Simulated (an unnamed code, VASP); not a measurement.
# Cross-check of Tc between VASP and the unnamed code, part 2 of 2

Aim: how closely do two programs agree when they are given the same cell, functional and k mesh? The cell is taken from a series of runs on this material, whose earlier steps may have relaxed, scaled, displaced or heated it; both programs get it as it stands.

VASP 6.6.1 and the unnamed code.

So far: Starting point; VASP: zone-centre phonons, PBEsol.

## 3. The unnamed code: zone-centre phonons, PBEsol

Level of this step: the unnamed code beside VASP: Kohn-Sham DFT, plane waves, PBEsol (unnamed code).

The unnamed code runs on its default PAW (the set named soft_2) files.

The same cell, functional, mesh and smearing now go to the unnamed code, which takes its cutoff from its data sets.

The input, input.yaml:

```yaml
crystal:
  lattice:
    - [2.7236302753, 0.0, 0.0]
    - [-1.3618151377, 2.3587330089, 0.0]
    - [0.0, 0.0, 4.358823136]
  atoms:
    - { symbol: Tc, position: [0.3333333333, 0.6666666667, 0.25] }
    - { symbol: Tc, position: [0.6666666667, 0.3333333333, 0.75] }
kpoints:
  mp_grid: { grid: [21, 21, 12] }
hamiltonian:
  xc: pbesol
scf:
  occupations: { method: methfessel_paxton, width: 0.2 }
output:
  eigenvalues: true
phonons:
  method: dfpt
```

On the command line:

```bash
dft run input.yaml --threads 8 --pin off --max-ram 15360MiB --backend cpu --events-out ev --progress --plain --runs-dir out
```

Numbers of over 12 decimals in the logs are rounded to 6 here.

The log of the run:

```text
zone centre: on kpoints.mp_grid the ground state, and the responses unless they are solved on pairs of k-points, stand on 847 of the mesh's 5292 k-points, reduced under 4 symmetry operations, with k and −k counted as one. Each operation leaves every solved displacement unchanged or reverses it
Engine: dft, aarch64-unknown-linux-gnu
Pseudopotentials: kind: paw
Pseudopotential: Tc, paw, valence charge 15, recommended cutoff 500 eV (normal), Tc.paw
Functional definition: PBEsol
  exchange = pbesol_x
  correlation = pbesol_c
Crystal: 2 atoms, lattice volume = 28.002 Å³
Basis set: ecut = 500 eV, 699 PW (Γ), exchange–correlation on 40×40×64 points (8 copies of the dense FFT grid, shifted against one another)
Bands: 19, of which v1, the nominal top of the filled ones, is band 15 counted from 1 (14 counted from 0)
Symmetry: 24 space group operations
k-points: 847 of 5292 (irreducible under 4 space group operations, time reversal used)
Non-local potential: Tc, projectors of the file, l = 0: 3, l = 1: 3, l = 2: 2, l = 3: 2
PAW form: soft (Blöchl's): semilocal exchange-correlation on the pseudo side does not see the compensation charge
PAW frozen core: Tc, regenerated for the run's functional, and the local potential with it (the file was generated under x = pbe(κ = 0.804, μ = 0.219515), c = pbe(β = 0.066725))
PAW one-centre angular grid: Tc, 590 points (default); XC on 64 Gauss nodes
Initial density: superposition of atomic densities (chi_scale 0.1, normalization cell)
Initial wavefunctions: pseudopotential atomic-orbital guess
Functional: x = pbesol(κ = 0.804, μ = 0.123457), c = pbesol(β = 0.046)
SCF iter   1: F=—  HF=-10675.745873 eV  |F-HF|=—  |Δ(HF+E_count)|=         —  Δρ=6.12e-2  dr2=1.01e0  ethr=3.10e-3  ⟨swp⟩=4.9  Hψ=69609  notcnv=0
preconditioner: auto → none  [metal: Δε(μ)=0.012 eV  Ē_g=5.431 eV  σ=0.200 eV  W_gap=0.05  n_scr=8 (ndim 8)  ℏωp=26.3 eV  f_vac=0.000  D(μ)=1.81/eV (n_scr^D=22)  sad-step TF]
SCF iter   2: F=—  HF=-10675.467912 eV  |F-HF|=—  |Δ(HF+E_count)|=   2.78e-1  S|Δr|=    0.00e0  Δρ=3.16e-2  dr2=2.62e-1  ethr=3.10e-3  ⟨swp⟩=2.1  Hψ=26559  notcnv=0  defer=25
SCF iter   3: F=—  HF=-10675.373543 eV  |F-HF|=—  |Δ(HF+E_count)|=   9.44e-2  S|Δr|=    0.00e0  Δρ=2.37e-3  dr2=8.34e-4  ethr=8.74e-4  ⟨swp⟩=3.0  Hψ=32007  notcnv=0  defer=25
SCF iter   4: F=—  HF=-10675.373507 eV  |F-HF|=—  |Δ(HF+E_count)|=   3.63e-5  S|Δr|=    0.00e0  Δρ=2.58e-4  dr2=1.67e-5  ethr=2.78e-6  ⟨swp⟩=2.1  Hψ=24957  notcnv=0  defer=25
SCF iter   5: F=—  HF=-10675.373500 eV  |F-HF|=—  |Δ(HF+E_count)|=   6.79e-6  S|Δr|=    0.00e0  Δρ=4.20e-5  dr2=3.50e-7  ethr=5.57e-8  ⟨swp⟩=2.6  Hψ=26429  notcnv=0  defer=25
SCF iter   6: F=—  HF=-10675.373501 eV  |F-HF|=—  |Δ(HF+E_count)|=   3.79e-7  S|Δr|=    0.00e0  Δρ=7.08e-6  dr2=7.36e-9  ethr=1.17e-9  ⟨swp⟩=2.5  Hψ=26255  notcnv=0  defer=25
SCF iter   7: F=—  HF=-10675.373501 eV  |F-HF|=—  |Δ(HF+E_count)|=   1.77e-9  S|Δr|=    0.00e0  Δρ=9.05e-7  dr2=8.46e-11  ethr=2.45e-11  ⟨swp⟩=2.2  Hψ=23726  notcnv=0  defer=25
SCF iter   8: F=-10675.373501 eV  HF=-10675.373501 eV  |F-HF|=1.82e-12  |Δ(HF+E_count)|=  3.64e-12  S|Δr|=    0.00e0  Δρ=5.28e-8  dr2=4.03e-13  ethr=1.00e-12  ⟨swp⟩=5.7  Hψ=68032  notcnv=0
SCF 1 converged in 8 iterations: F = -10675.373501 eV  dr2 = 4.03e-13
  greatest PAW one-centre occupation: 0.990 electrons in one spin orbital (limit 2), on the Tc atom at site 1 (counted from 0), in its partial waves of l = 0
DFPT response loops at Γ: preconditioner auto → Kerker (q_TF=auto, 2.760 Å⁻¹) (partly filled bands, converged f_vac=0.000); β = 1.00, the filter's whole step (`scf.mixing.beta` (0.50) is not read by the response loops under this deck's `scf.mixing.preconditioner`; to damp them name `kerker` or `kerker_dos`, under which they read `scf.mixing.beta`, and type it under 1.00, their step now; both keys bind the ground state too); Broyden in place of MSR1
SCF converged after 8 iterations
Stability not checked: this state was not tested for a lower state beside it, because cold or Methfessel-Paxton smearing, or corrected tetrahedra, fill the levels in a way that the test cannot read (fill_not_monotonic; see scf.lower_state_search)
Free energy (F): -10675.373501 eV
Harris-Foulkes:  -10675.373501 eV  (|F-HF|=1.82e-12)
Internal energy: -10675.376455 eV  (E = F + TS)
E sigma→0 (E₀):  -10675.374239 eV
Entropy (-TS):   0.002955 eV (1.477 meV/atom)
Fermi energy:    22.793721 eV
--- Per-component energies (eV) ---
  E_band       = -83.669449
  E_kinetic    = 1247.880685
  E_local      = -2330.392390  (includes V_loc(G=0)·N_el)
  E_nonlocal   = 577.327670
  E_hartree    = 627.210901
  E_xc         = -476.413623
  E_vxc        = -588.930673  (∫ρ·V_xc dr)
  E_paw        = -6439.286130  (= ΣΔE_a)
  E_vpaw       = -243.976547  (= ΣTr[D̂ρ^β])
  E_aug_tail   = -0.000026  (compensation charges beyond the density's cutoff)
  E_ewald      = -3882.157231
  E_core_change = 0.453689  (= ΣΔE_core)
  E_smearing   = 0.002955  (= −TS)
  E_closure    = -0.000000  (closes the sum)
  Σ components = -10675.373501   (vs F -10675.373501, Δ=0.00e0)
--- Band table (eV; the first three rows and the last of 847) ---
  k-point 0: bands = [... 11 lower, 21.1885, 21.2871, 21.9422, 21.9422, 22.6531, 22.6531, 24.5337, 25.4285]
  k-point 1: bands = [... 11 lower, 21.1431, 21.2436, 21.8926, 21.8926, 22.7659, 22.7659, 24.2958, 25.4371]
  k-point 2: bands = [... 11 lower, 21.0484, 21.1228, 21.7581, 21.7581, 23.0584, 23.0584, 23.6742, 25.4446]
  k-point 846: bands = [... 11 lower, 19.9821, 20.9250, 20.9250, 22.4433, 22.4433, 26.0433, 26.0433, 28.5406]
--- Phonons (Γ-DFPT): 2 representative perturbations + reference, on 847 of 5292 k-points (Σ response iterations 6) ---
  k mesh reduced under 4 symmetry operations, with k and −k counted as one. Each operation leaves every solved displacement unchanged or reverses it
  ASR residual: 6.937e-5 → 0.000e0 eV/Å²; symmetrization residual: 7.328e-10 eV/Å²
  ASR residual per site (eV/Å²): 6.94e-5 6.94e-5
  Γ frequencies (cm⁻¹): 0.00 0.00 0.00 52.04 145.77 145.77
  non-analytic LO–TO correction: not included (Born effective charges unavailable; polar crystals: no LO–TO splitting at Γ)
```

Wall time 25 s (8 threads of Arm Neoverse V1, shared host); peak memory 2 GiB.

The column dr2 measures how far the density is from self-consistency, as an energy; F and HF (Harris–Foulkes) agree once it is small.

## 4. Comparison

Known differences besides the potentials themselves: the data sets hold 30 valence electrons in the unnamed code (on its default PAW (the set named soft_2) files) and 26 in VASP; the unnamed code makes its cores anew for this functional, VASP keeps those of its PBE data sets. Total energies have different zeros and are not compared.

Compared:

| quantity | unnamed code | VASP | difference |
| --- | --- | --- | --- |
| optical mode 1 (cm⁻¹) | 52.0 | 43.3 | +8.7 |
| optical mode 2 to 3 (cm⁻¹) | 145.8 | 145.5 | +0.19 % |

Modes are paired by rising frequency, not by their patterns, so a pair may set unlike modes beside each other; they are those without the splitting of longitudinal modes.

## 5. Other set-ups

Further runs change the set-up of one program: the unnamed code's method, potentials or start, or VASP's data sets, cutoff or form of LDA. The table gives that difference for each run.

| run | optical mode 2 to 3 (%) |
| --- | --- |
| as above | 0.19 |
| VASP with the data sets Tc_sv and a cutoff of 600 eV | -0.42 |

## 6. Results

```json
{
  "r.m.s. difference of the optical zone-centre modes, each program's sorted by frequency (zone-centre phonons, PBEsol)": "5.0 cm⁻¹"
}
```

In words: The r.m.s. difference of the optical zone-centre modes, each program's sorted by frequency is 5.0 cm⁻¹ (zone-centre phonons, PBEsol). The data sets hold unlike numbers of valence electrons (30 in the unnamed code and 26 in VASP), so part of the differences may come from the potentials. Zone-centre phonons, PBEsol, VASP with the data sets Tc_sv and a cutoff of 600 eV: the difference in optical mode 2 to 3 goes from 0.19 to -0.42 %. Such differences can come from data sets, numerical settings and the points named under the comparisons, not from the functional's error against experiment.

[Lines on the potential files, build, host, timing and source positions are cut from VASP's logs without a mark.]

[Logs are printed without paths, hosts, clocks, repeated set-up lines and the standing remarks that a program may print on its own settings, such as how far it seeks lower states.]

[Hosts, paths, dates, database ids (printed as entryN), source tags and the programs' standing remarks are cut or masked in the printed files.]

[VASP runs that did not converge can be left out without a line of their own.]
